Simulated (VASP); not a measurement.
# BaHCl (P4/nmm) in VASP: a series of runs, part 3 of 3

VASP 6.6.1.

### 5 Single point, r2SCAN

This run uses another cell than the first one, of 23.34 Å³/atom.

POSCAR reads:

```
BaHCl
1.0
    4.4033080211      0.0000000000      0.0000000000
    0.0000000000      4.4033080211      0.0000000000
    0.0000000000      0.0000000000      7.2238887537
Ba H Cl
2 2 2
Direct
    0.0000000000      0.5000000000      0.2074732439
    0.5000000000      0.0000000000      0.7925267561
    0.0000000000      0.0000000000      0.0000000000
    0.5000000000      0.5000000000      0.0000000000
    0.0000000000      0.5000000000      0.6543161274
    0.5000000000      0.0000000000      0.3456838726
```

INCAR.step1 reads:

```
PREC = Accurate
ENCUT = 520
ISMEAR = -1
SIGMA = 0.02
LREAL = False
LASPH = True
NELM = 80
NBANDS = 27
GGA = PE
ALGO = Normal
EDIFF = 1E-4
LWAVE = True
LCHARG = False
```

INCAR.step2 reads:

```
PREC = Accurate
ENCUT = 520
EDIFF = 1E-6
ISMEAR = -1
SIGMA = 0.02
LREAL = False
LASPH = True
NELM = 80
ALGO = Normal
ISIF = 2
LWAVE = False
LCHARG = False
METAGGA = R2SCAN
LMIXTAU = True
NBANDS = 27
ISTART = 1
```

KPOINTS reads:

```
regular mesh
0
Gamma
  6 6 4
```

Potentials or basis: VASP PAW PBE potentials, release 64 (Ba_sv, H, Cl).

Run with:

```console
cat potpaw_PBE.64/Ba_sv/POTCAR potpaw_PBE.64/H/POTCAR potpaw_PBE.64/Cl/POTCAR > POTCAR
cp INCAR.step1 INCAR
mpirun -np 1 vasp_std > vasp.out
cp INCAR.step2 INCAR
mpirun -np 1 vasp_std > vasp.out
```

OUTCAR:

```text
PREC = Accurate
   ENCUT = 520
   EDIFF = 1E-6
   ISMEAR = -1
   LREAL = False
   LASPH = True
   NELM = 80
   ISIF = 2
   METAGGA = R2SCAN
   ISTART = 1

 ion  position               nearest neighbor table
   1  0.000  0.500  0.207-   3 2.66   4 2.66   3 2.66   4 2.66   5 3.23   6 3.27   6 3.27   6 3.27
                             6 3.27   2 4.32   2 4.32   2 4.32   2 4.32
   2  0.500  0.000  0.793-   3 2.66   4 2.66   4 2.66   3 2.66   6 3.23   5 3.27   5 3.27   5 3.27
                             5 3.27   1 4.32   1 4.32   1 4.32   1 4.32
   3  0.000  0.000  0.000-   1 2.66   2 2.66   1 2.66   2 2.66
   4  0.500  0.500  0.000-   1 2.66   2 2.66   2 2.66   1 2.66
   5  0.000  0.500  0.654-   1 3.23   2 3.27   2 3.27   2 3.27   2 3.27
   6  0.500  0.000  0.346-   2 3.23   1 3.27   1 3.27   1 3.27   1 3.27

  LATTYP: Found a simple tetragonal cell.
 ALAT       =     4.4033080211
 C/A-ratio  =     1.6405594882

  Lattice vectors:

 A1 = (   4.4033080211,   0.0000000000,   0.0000000000)
 A2 = (   0.0000000000,   4.4033080211,   0.0000000000)
 A3 = (   0.0000000000,   0.0000000000,   7.2238887537)

Analysis of symmetry for initial positions (statically):
=====================================================================
 Subroutine PRICEL returns:
 Original cell was already a primitive cell.

 Routine SETGRP: Setting up the symmetry group for a
 simple tetragonal supercell.

 Subroutine GETGRP returns: Found 16 space group operations
 (whereof  8 operations were pure point group operations)
 out of a pool of 16 trial point group operations.

The static configuration has the point symmetry D_2d.
 The point group associated with its full space group is D_4h.

Analysis of symmetry for dynamics (positions and initial velocities):
=====================================================================
 Subroutine PRICEL returns:
 Original cell was already a primitive cell.

 Routine SETGRP: Setting up the symmetry group for a
 simple tetragonal supercell.

 Subroutine GETGRP returns: Found 16 space group operations
 (whereof  8 operations were pure point group operations)
 out of a pool of 16 trial point group operations.

The dynamic configuration has the point symmetry D_2d.
 The point group associated with its full space group is D_4h.

 Subroutine INISYM returns: Found 16 space group operations
 (whereof  8 operations are pure point group operations),
 and found     1 'primitive' translations

----------------------------------------------------------------------------------------

                                     Primitive cell

  volume of cell :     140.0649

  direct lattice vectors                    reciprocal lattice vectors
     4.403308021  0.000000000  0.000000000     0.227101987  0.000000000  0.000000000
     0.000000000  4.403308021  0.000000000     0.000000000  0.227101987  0.000000000
     0.000000000  0.000000000  7.223888754     0.000000000  0.000000000  0.138429596

  length of vectors
     4.403308021  4.403308021  7.223888754     0.227101987  0.227101987  0.138429596

  position of ions in fractional coordinates (direct lattice)
     0.000000000  0.500000000  0.207473244
[... 39 lines left out ...]
 Found     30 irreducible k-points:

 Following reciprocal coordinates:
            Coordinates               Weight
  0.000000  0.000000  0.000000      1.000000
  0.166667  0.000000  0.000000      4.000000
  0.333333  0.000000  0.000000      4.000000
  0.500000  0.000000  0.000000      2.000000
  0.166667  0.166667  0.000000      4.000000
  0.333333  0.166667  0.000000      8.000000
[... 16 lines left out ...]
  0.333333  0.000000  0.500000      4.000000
  0.500000  0.000000  0.500000      2.000000
 [... further k-points ...]
   k-points           NKPTS =     30   k-points in BZ     NKDIM =     30   number of bands    NBANDS=     27
   number of dos      NEDOS =    301   number of ions     NIONS =      6
   total plane-waves  NPLWV =  69984
   dimension x,y,z NGX =    36 NGY =   36 NGZ =   54
   dimension x,y,z NGXF=    72 NGYF=   72 NGZF=  108
   ions per type =               2   2   2
   NGX,Y,Z   is equivalent  to a cutoff of  13.59, 13.59, 12.43 a.u.
   NGXF,Y,Z  is equivalent  to a cutoff of  27.18, 27.18, 24.85 a.u.
 SYSTEM =  unknown system
   PREC   = accura    normal or accurate (medium, high low for compatibility)
   ISTART =      1    job   : 0-new  1-cont  2-samecut
   ICHARG =      0    charge: 1-file 2-atom 10-const
   ISPIN  =      1    spin polarized calculation?
   LNONCOLLINEAR =      F non collinear calculations
   LSORBIT =      F    spin-orbit coupling
   LASPH  =      T    aspherical Exc in radial PAW
   ENCUT  =  520.0 eV  38.22 Ry    6.18 a.u.   8.19  8.19 13.43*2*pi/ulx,y,z
   NELM   =     80;   NELMIN=  2; NELMDL=  0     # of ELM steps
   EDIFF  = 0.1E-05   stopping-criterion for ELM
   LREAL  =      F    real-space projection
   EDIFFG = 0.1E-04   stopping-criterion for IOM
   NSW    =      0    number of steps for IOM
   IBRION =     -1    ionic relax: 0-MD 1-quasi-New 2-CG
   NFREE  =      0    steps in history (QN), initial steepest desc. (CG)
   ISIF   =      2    stress and relaxation
   ISYM   =      2    0-nonsym 1-usesym 2-fastsym
   POTIM  = 0.5000    time-step for ionic-motion
   TEBEG  =    0.0;   TEEND  =   0.0 temperature during run
   PSTRESS=    0.0 pullay stress
   NELECT =      36.0000    total number of electrons
   NUPDOWN=      -1.0000    fix difference up-down
   EMIN   =  10.00;   EMAX   =-10.00  energy-range for DOS
   EFERMI =   0.00;   METHOD = LEGACY
   ISMEAR =    -1;   SIGMA  =   0.02  broadening in eV -4-tet -1-fermi 0-gaus
   EFERMI_NEDOS =   21; number of points for ismear=-14 and -15
   IALGO  =     38    algorithm
   IMIX   =      4    mixing-type and parameters
     AMIX     =   0.40;   BMIX     =  1.00
     AMIX_MAG =   1.60;   BMIX_MAG =  1.00
  volume/ion in A,a.u.               =      23.34       157.53
  Fermi-wavevector in a.u.,A,eV,Ry     =   1.040877  1.966972 14.740881  1.083424
  Thomas-Fermi vector in A             =   2.175472
   LORBIT       =      0    0 simple, 1 ext, 2 COOP (PROOUT), +10 PAW based schemes
   METAGGA = R2SCAN    functional components
   LHFCALC =     F    Hartree Fock is set to
   AEXX    =    0.0000 exact exchange contribution
   IVDW    =     0    specifies the selected vdW correction
   LEPSILON=     F    determine dielectric tensor
   LRPA    =     F    only Hartree local field effects (RPA)
 non-spin polarized calculation
  energy-cutoff  :      520.00
  volume of cell :      140.06
 maximum number of plane-waves:      3790
 NGX is ok and might be reduce to    36
   NGX = 17   NGY = 17   NGZ = 27

 number of electron      35.9999998 magnetization

 Free energy of the ion-electron system (eV)
  ---------------------------------------------------
  ext. energy  EPLUGINS =         0.00000000
  ---------------------------------------------------
  free energy    TOTEN  =       -82.81553438 eV

  energy without entropy =      -82.81553438  energy(sigma->0) =      -82.81553438

 E-fermi :   0.9479     XC(G=0):  -9.0569

 val. band max:        0.5406244403   @ k =   0.0000   0.0000   0.5000
 cond. band min:       4.3458677397   @ k =   0.0000   0.0000   0.5000
 fundamental gap:      3.8052432993
 Fermi energy:         0.9478645386

 k-point     1 :       0.0000    0.0000    0.0000
  band No.  band energies     occupation
      1     -25.9998      2.00000
      2     -25.9454      2.00000
      3     -14.2701      2.00000
      4     -13.9575      2.00000
      5     -10.9272      2.00000
      6     -10.7398      2.00000
[... 709 lines left out ...]
     26       7.9541      0.00000
     27       8.5433      0.00000

 [... further k-points ...]

------------------------ aborting loop because EDIFF is reached ----------------------------------------

  FORCE on cell =-STRESS in cart. coord.  units (eV):
  Direction    XX          YY          ZZ          XY          YZ          ZX
  --------------------------------------------------------------------------------------
  -------------------------------------------------------------------------------------
  Total        0.3751250      0.3751250      0.4036610      0.0000000      0.0000000      0.0000000
  in kB        4.2909889      4.2909889      4.6174079      0.0000000      0.0000000      0.0000000
  external PRESSURE =       4.3997953 kB  Pullay stress =       0.0000000 kB

 VOLUME and BASIS-vectors are now :
 -----------------------------------------------------------------------------
  energy-cutoff  :      520.00
  volume of cell :      140.06
      direct lattice vectors                 reciprocal lattice vectors
     4.403308021  0.000000000  0.000000000     0.227101987  0.000000000  0.000000000
     0.000000000  4.403308021  0.000000000     0.000000000  0.227101987  0.000000000
     0.000000000  0.000000000  7.223888754     0.000000000  0.000000000  0.138429596

 POSITION                                       TOTAL-FORCE (eV/Angst)
 -----------------------------------------------------------------------------------
      0.00000      2.20165      1.49876         0.000000     -0.000000      0.014977
      2.20165      0.00000      5.72513        -0.000000     -0.000000     -0.014977
      0.00000      0.00000      0.00000         0.000000     -0.000000     -0.000000
      2.20165      2.20165      0.00000         0.000000      0.000000     -0.000000
      0.00000      2.20165      4.72671        -0.000000     -0.000000     -0.014159
      2.20165      0.00000      2.49718         0.000000     -0.000000      0.014159
 -----------------------------------------------------------------------------------
    total drift:                                0.000000      0.000000      0.000000

  FREE ENERGIE OF THE ION-ELECTRON SYSTEM (eV)
  ---------------------------------------------------
  free  energy   TOTEN  =       -82.8155343774 eV

  energy  without entropy=      -82.8155343773  energy(sigma->0) =      -82.81553438
```

It took 8.2 min on 1 thread of Oxide Virtual Turin-like, shared host; peak memory 0.3 GiB.

Results:

| Item | Value |
| --- | --- |
| Free energy | -82.8155 eV |
| Pressure | 0.4 GPa |
| Largest force | 0.015 eV/Å |
| Band gap on the k mesh | 3.81 eV |

Forces on the atoms (eV/Å):
```
Ba   0.000  0.000  0.015
Ba   0.000  0.000 -0.015
H    0.000  0.000  0.000
H    0.000  0.000  0.000
Cl   0.000  0.000 -0.014
Cl   0.000  0.000  0.014
```

Caveat: the PAW data sets were made with another functional, which shifts forces and pressure a little; spin-orbit coupling is left out, which moves the levels of the heavy elements.

### 6 Summary

```csv
cell,gap on the mesh (eV),pressure (GPa),largest force (eV/Å)
"a = 4.313, b = 4.313, c = 7.076 Å, 6 atoms, atomic positions A",3.60,3.1,0.02
"a = 4.344, b = 4.344, c = 7.126 Å, 6 atoms, atomic positions B",3.67,2.1,0.02
"a = 4.374, b = 4.374, c = 7.175 Å, 6 atoms, atomic positions B",3.74,1.2,0.02
"a = 4.403, b = 4.403, c = 7.224 Å, 6 atoms, atomic positions B",3.81,0.4,0.01
```

Alike in all rows: task single point; level r2SCAN; potentials or basis VASP PAW PBE potentials, release 64 (Ba_sv, H, Cl); no spin polarisation; k mesh 6 × 6 × 4; cutoff (eV) 520; smearing fermi-dirac 0.02 eV.

Caveats: the PAW data sets were made with another functional, which shifts forces and pressure a little; spin-orbit coupling is left out, which moves the levels of the heavy elements; the cell stands under pressure (at least some runs).

Absolute energies hang on the potentials; compare differences alone.
